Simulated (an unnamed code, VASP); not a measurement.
# Cross-check of BN between VASP and the unnamed code

Wanted: the spread between two codes on one cell, functional and k mesh. The cell is taken from a series of runs on this material, whose earlier steps may have relaxed, scaled, displaced or heated it; both programs get it as it stands.

Main program and level: unnamed code; plane waves, with VASP 6.6.1 beside it; LDA.

### 1. The structure

It takes space group R3m (No. 160, trigonal). The conventional cell has a = 2.504 Å, b = 2.504 Å, c = 9.641 Å, α = 90.00°, β = 90.00°, γ = 120.00°. Nearest to B lie 3 N at 1.45 Å. N has 3 B at 1.45 Å nearest. Farther neighbours and most contacts between anions are not listed.

Structure file:

```cif
data_structure
_symmetry_space_group_name_H-M 'R3m:H'
_symmetry_Int_Tables_number 160
_cell_length_a 2.5039
_cell_length_b 2.5039
_cell_length_c 9.6411
_cell_angle_alpha 90.000
_cell_angle_beta 90.000
_cell_angle_gamma 120.000
_cell_volume 52.35
loop_
_atom_site_label
_atom_site_type_symbol
_atom_site_symmetry_multiplicity
_atom_site_Wyckoff_symbol
_atom_site_fract_x
_atom_site_fract_y
_atom_site_fract_z
_atom_site_occupancy
B1 B 3 a 0.66667 0.33333 0.33311 1
N1 N 3 a 0.00000 0.00000 0.33265 1
```

### 2. VASP: zone-centre phonons, LDA

Second derivatives magnify differences that forces hide, and they need a tight electronic threshold.

Lines of VASP's logs that name or quote its potential files are left out.

Contents of INCAR:

```
SYSTEM = BN
PREC = Accurate
ENCUT = 600
EDIFF = 1E-08
NELM = 120
ISMEAR = 0
SIGMA = 0.01
LREAL = .FALSE.
ALGO = Normal
GGA = CA
NBANDS = 10
LORBIT = 11
LWAVE = .FALSE.
LCHARG = .FALSE.
ISIF = 2
IBRION = 8
LASPH = .TRUE.
GGA_COMPAT = .FALSE.
EFERMI = MIDGAP
```

Contents of POSCAR:

```
BN
1.0
    1.2519659191      0.7228228604      3.2137121714
   -1.2519659191      0.7228228604      3.2137121714
    0.0000000000     -1.4456457208      3.2137121714
B N
1 1
Direct
    0.9997798690      0.9997798690      0.9997798690
    0.3326531310      0.3326531310      0.3326531310
```

Contents of KPOINTS:

```
Automatic mesh
0
Gamma
6 6 6
0 0 0
```

PAW data sets: B and N (LDA family, release 64).

Started as:

```sh
$ mpirun -np 1 vasp_std
```

Numbers of over 12 decimals in the logs are rounded to 6 here.

The program printed:

```text
[banner, memory and clock lines left out]
running    1 mpi-ranks, on    1 nodes
 distrk:  each k-point on    1 cores,    1 groups
 distr:  one band on    1 cores,    1 groups

 POSCAR found type information on POSCAR B N
 POSCAR found :  2 types and       2 ions
 LDA part: xc-table for (Slater(with rela. corr.)+CA(PZ))
 , standard interpolation
 POSCAR, INCAR and KPOINTS ok, starting setup
 FFT: planning ... GRIDC
 FFT: planning ... GRID_SOFT
 FFT: planning ... GRID
 WAVECAR not read
 entering main loop
       N       E                     dE             d eps       ncg     rms          rms(c)
DAV:   1     0.146597830514E+02    0.14660E+02   -0.51499E+03   648   0.851E+02
DAV:   2    -0.205031791716E+02   -0.35163E+02   -0.34097E+02   780   0.165E+02
DAV:   3    -0.212408320033E+02   -0.73765E+00   -0.73656E+00   750   0.228E+01
DAV:   4    -0.212427715844E+02   -0.19396E-02   -0.19395E-02   740   0.143E+00
DAV:   5    -0.212427792270E+02   -0.76426E-05   -0.76426E-05   744   0.757E-02    0.777E+00
DAV:   6    -0.195310895458E+02    0.17117E+01   -0.60326E+00   676   0.144E+01    0.345E+00
DAV:   7    -0.193463533620E+02    0.18474E+00   -0.19749E-01   726   0.346E+00    0.205E+00
DAV:   8    -0.192905407834E+02    0.55813E-01   -0.14177E-01   712   0.241E+00    0.227E-01
DAV:   9    -0.192901213372E+02    0.41945E-03   -0.24378E-03   702   0.438E-01    0.127E-01
DAV:  10    -0.192900988073E+02    0.22530E-04   -0.15585E-04   734   0.121E-01    0.212E-02
DAV:  11    -0.192901009716E+02   -0.21643E-05   -0.62957E-06   724   0.179E-02    0.133E-02
DAV:  12    -0.192901007579E+02    0.21366E-06   -0.19536E-06   694   0.930E-03    0.404E-04
DAV:  13    -0.192901007628E+02   -0.48954E-08   -0.42373E-08   716   0.203E-03
   1 F= -.19290101E+02 E0= -.19290101E+02  d E =0.000000E+00
 Linear response reoptimize wavefunctions to high precision
DAV:   1    -0.192901007632E+02   -0.41007E-09   -0.10584E-09   728   0.279E-04
DAV:   2    -0.192901007632E+02    0.37517E-11   -0.72946E-12   354   0.275E-05
 Linear response DOF=           4
 Linear response progress:
  Degree of freedom:   1/  4
       N       E                     dE             d eps       ncg     rms          rms(c)
RMM:   1    -0.516349293052E-01   -0.51635E-01   -0.36781E-02  5502   0.160E+00
RMM:   2    -0.417156528610E-01    0.99193E-02   -0.79777E-05  3550   0.302E-01    0.216E-01
RMM:   3    -0.414623198965E-01    0.25333E-03    0.11032E-04  3639   0.134E-01    0.118E-01
RMM:   4    -0.417891260432E-01   -0.32681E-03   -0.97680E-05  3585   0.136E-01    0.146E-02
RMM:   5    -0.418235070808E-01   -0.34381E-04    0.12946E-05  3739   0.145E-02    0.140E-03
RMM:   6    -0.418236827618E-01   -0.17568E-06    0.10756E-06  3769   0.102E-03    0.628E-04
RMM:   7    -0.418205703495E-01    0.31124E-05   -0.22731E-07  3698   0.643E-04    0.578E-05
RMM:   8    -0.418207704895E-01   -0.20014E-06    0.64295E-08  3900   0.740E-05    0.272E-05
RMM:   9    -0.418206618331E-01    0.10866E-06   -0.18285E-08  3969   0.204E-05    0.279E-06
RMM:  10    -0.418206721431E-01   -0.10310E-07   -0.33129E-08  3623   0.359E-06    0.934E-07
RMM:  11    -0.418206683658E-01    0.37773E-08    0.55054E-09  2672   0.166E-06    0.112E-07
 first order change of Fermi-energy  -0.13567E-03
 force on displaced ion       1 direction 1 : -40.871   0.004  -0.000
 Linear response progress:
  Degree of freedom:   2/  4
       N       E                     dE             d eps       ncg     rms          rms(c)
RMM:   1    -0.375039721520E-01   -0.37504E-01    0.36578E-02  1413   0.132E+00
RMM:   2    -0.378505236474E-01   -0.34655E-03   -0.34566E-04  1003   0.154E-01    0.144E-01
RMM:   3    -0.376438010320E-01    0.20672E-03   -0.44657E-05   956   0.489E-02    0.841E-02
RMM:   4    -0.376032813197E-01    0.40520E-04   -0.42944E-05   987   0.471E-02    0.108E-02
RMM:   5    -0.375207181854E-01    0.82563E-04   -0.24840E-06  1010   0.103E-02    0.131E-03
RMM:   6    -0.375125007482E-01    0.82174E-05   -0.24085E-08  1053   0.112E-03    0.616E-04
RMM:   7    -0.375089169135E-01    0.35838E-05   -0.69211E-09  1066   0.719E-04    0.104E-04
RMM:   8    -0.375085467952E-01    0.37012E-06    0.32078E-11  1071   0.116E-04    0.384E-05
RMM:   9    -0.375087665566E-01   -0.21976E-06   -0.60413E-11  1049   0.455E-05    0.246E-06
RMM:  10    -0.375087593850E-01    0.71716E-08    0.10571E-11  1054   0.565E-06    0.110E-06
 first order change of Fermi-energy   0.74597E+00
 force on displaced ion       1 direction 3 :   0.000  -0.000 -12.971
 Linear response progress:
  Degree of freedom:   3/  4
       N       E                     dE             d eps       ncg     rms          rms(c)
RMM:   1    -0.237946535539E+00   -0.23795E+00    0.12904E-01  4364   0.351E+00
RMM:   2    -0.229365080255E+00    0.85815E-02   -0.20345E-03  3559   0.501E-01    0.277E-01
RMM:   3    -0.230269269503E+00   -0.90419E-03   -0.66312E-04  3356   0.213E-01    0.148E-01
RMM:   4    -0.232574998467E+00   -0.23057E-02   -0.69199E-04  3303   0.203E-01    0.256E-02
RMM:   5    -0.232628750747E+00   -0.53752E-04   -0.58895E-06  3772   0.296E-02    0.158E-03
RMM:   6    -0.232639427105E+00   -0.10676E-04   -0.31565E-07  3721   0.197E-03    0.816E-04
RMM:   7    -0.232637797728E+00    0.16294E-05   -0.19985E-07  3855   0.594E-04    0.515E-05
RMM:   8    -0.232638411190E+00   -0.61346E-06   -0.51558E-09  3864   0.743E-05    0.323E-05
RMM:   9    -0.232638269026E+00    0.14216E-06    0.14580E-08  3973   0.269E-05    0.302E-06
RMM:  10    -0.232638261233E+00    0.77930E-08    0.11823E-08  3677   0.506E-06    0.829E-07
 first order change of Fermi-energy   0.18204E-03
 force on displaced ion       2 direction 1 : -40.869   0.016  -0.001
 Linear response progress:
  Degree of freedom:   4/  4
       N       E                     dE             d eps       ncg     rms          rms(c)
RMM:   1    -0.239474079920E+00   -0.23947E+00    0.14683E-01  1163   0.312E+00
RMM:   2    -0.239871009038E+00   -0.39693E-03   -0.85694E-04   996   0.260E-01    0.190E-01
RMM:   3    -0.240357136769E+00   -0.48613E-03   -0.80478E-04   959   0.189E-01    0.861E-02
RMM:   4    -0.241571794665E+00   -0.12147E-02   -0.48560E-04   972   0.147E-01    0.114E-02
RMM:   5    -0.241550766579E+00    0.21028E-04   -0.43993E-06  1063   0.169E-02    0.149E-03
RMM:   6    -0.241565511996E+00   -0.14745E-04   -0.49470E-08  1005   0.166E-03    0.385E-04
RMM:   7    -0.241566954161E+00   -0.14422E-05   -0.22670E-09  1066   0.389E-04    0.463E-05
RMM:   8    -0.241567309378E+00   -0.35522E-06   -0.11674E-10  1016   0.486E-05    0.251E-05
RMM:   9    -0.241567202238E+00    0.10714E-06   -0.74409E-11  1009   0.243E-05    0.162E-06
RMM:  10    -0.241567218269E+00   -0.16031E-07   -0.77110E-11   974   0.557E-06    0.677E-07
RMM:  11    -0.241567216483E+00    0.17860E-08   -0.31386E-11   696   0.380E-06    0.368E-08
 first order change of Fermi-energy  -0.74417E+00
 force on displaced ion       2 direction 3 :   0.000  -0.000 -12.971
 Linear response finished
```

Parts of OUTCAR (step 2):

```text
ion  position               nearest neighbor table
   1  1.000  1.000  1.000-   2 1.45   2 1.45   2 1.45
   2  0.333  0.333  0.333-   1 1.45   1 1.45   1 1.45

  LATTYP: Found a trigonal (rhomboedric) cell.
 ALAT       =     3.5238952128
 COS(alpha) =     0.7475536838

 Subroutine GETGRP returns: Found  6 space group operations
 (whereof  6 operations were pure point group operations)

The static configuration has the point symmetry C_3v.

 Found     32 irreducible k-points:

   k-points           NKPTS =     32   k-points in BZ     NKDIM =     32   number of bands    NBANDS=     10

   dimension x,y,z NGX =    28 NGY =   28 NGZ =   28
   dimension x,y,z NGXF=    56 NGYF=   56 NGZF=   56

   ENCUT  =  600.0 eV  44.10 Ry    6.64 a.u.   7.04  7.04  7.04*2*pi/ulx,y,z

   NELECT =       8.0000    total number of electrons

 k-points in reciprocal lattice and weights: Automatic mesh
   0.00000000  0.00000000  0.00000000       0.005
   0.16666667 -0.00000000 -0.00000000       0.028
   0.33333333 -0.00000000 -0.00000000       0.028
   0.50000000 -0.00000000 -0.00000000       0.014
   0.16666667  0.16666667 -0.00000000       0.028
   0.33333333  0.16666667 -0.00000000       0.056
   0.50000000  0.16666667 -0.00000000       0.056
  -0.33333333  0.16666667  0.00000000       0.056
  -0.16666667  0.16666667  0.00000000       0.028
[...]
-0.33333333  0.50000000  0.33333333       0.028
   0.50000000  0.50000000  0.50000000       0.005

 average (electrostatic) potential at core
       1 -33.9236       2 -64.4890

  Total       -0.6924772     -0.6924772     -0.0128023      0.0000000     -0.0000000      0.0000000
  in kB      -63.5818939    -63.5818939     -1.1754829      0.0000000     -0.0000000      0.0000000
  external PRESSURE =     -42.7797569 kB  Pullay stress =       0.0000000 kB

  energy-cutoff  :      600.00
  volume of cell :       17.45
      direct lattice vectors                 reciprocal lattice vectors
     1.251965919  0.722822860  3.213712171     0.399371894  0.230577470  0.103722211
    -1.251965919  0.722822860  3.213712171    -0.399371894  0.230577470  0.103722211
     0.000000000 -1.445645721  3.213712171     0.000000000 -0.461154941  0.103722211

 POSITION                                       TOTAL-FORCE (eV/Angst)
 -----------------------------------------------------------------------------------
      0.00000      0.00000      9.63901         0.000000     -0.000000     -0.005838
      0.00000      0.00000      3.20715         0.000000      0.000000      0.005838
 -----------------------------------------------------------------------------------
    total drift:                               -0.000000      0.000000     -0.000004

 Eigenvectors and eigenvalues of the dynamical matrix
 ----------------------------------------------------

   1 f  =   40.467058 THz   254.262025 2PiTHz 1349.835761 cm-1   167.358229 meV
             X         Y         Z           dx          dy          dz
      0.000000  0.000000  9.639014    -0.751168   -0.000013   -0.000000
      0.000000  0.000000  3.207154     0.660111    0.000011   -0.000000

   2 f  =   40.467058 THz   254.262025 2PiTHz 1349.835761 cm-1   167.358229 meV
             X         Y         Z           dx          dy          dz
      0.000000  0.000000  9.639014    -0.000013    0.751168   -0.000000
      0.000000  0.000000  3.207154     0.000011   -0.660111    0.000000

   3 f  =   22.795924 THz   143.231012 2PiTHz  760.390162 cm-1    94.276322 meV
             X         Y         Z           dx          dy          dz
      0.000000  0.000000  9.639014     0.000000    0.000000    0.751182
      0.000000  0.000000  3.207154     0.000000    0.000000   -0.660095

   4 f/i=    0.000200 THz     0.001254 2PiTHz    0.006659 cm-1     0.000826 meV
             X         Y         Z           dx          dy          dz
      0.000000  0.000000  9.639014    -0.000000    0.000000    0.660095
      0.000000  0.000000  3.207154    -0.000000    0.000000    0.751182

   5 f/i=    0.001212 THz     0.007613 2PiTHz    0.040418 cm-1     0.005011 meV
             X         Y         Z           dx          dy          dz
      0.000000  0.000000  9.639014    -0.367268    0.548508   -0.000000
      0.000000  0.000000  3.207154    -0.417930    0.624170   -0.000000

   6 f/i=    0.001212 THz     0.007613 2PiTHz    0.040419 cm-1     0.005011 meV
             X         Y         Z           dx          dy          dz
      0.000000  0.000000  9.639014     0.548508    0.367268   -0.000000
      0.000000  0.000000  3.207154     0.624170    0.417930   -0.000000

 ELASTIC MODULI CONTR FROM IONIC RELAXATION (kBar)
 Direction    XX          YY          ZZ          XY          YZ          ZX
 --------------------------------------------------------------------------------
 XX        -315.6358    315.3716      0.6290     -0.0000     -0.2839      0.0000
 YY         315.3716   -315.6358      0.6290      0.0000      0.2839     -0.0000
 ZZ           0.6290      0.6290     -2.9952     -0.0000      0.0000     -0.0000
 XY          -0.0000      0.0000     -0.0000   -315.5037     -0.0000     -1.5804
 YZ          -0.2839      0.2839      0.0000     -0.0000     -0.0003     -0.0000
 ZX           0.0000     -0.0000     -0.0000     -1.5804     -0.0000     -0.0079
 --------------------------------------------------------------------------------
```

[end of part 1 of 2]

[Lines on the potential files, build, host, timing and source positions are cut from VASP's logs without a mark.]

[Logs are printed without paths, hosts, clocks, repeated set-up lines and the standing remarks that a program may print on its own settings, such as how far it seeks lower states.]

[Hosts, paths, dates, database ids (printed as entryN), source tags and the programs' standing remarks are cut or masked in the printed files.]

[VASP runs that did not converge can be left out without a line of their own.]
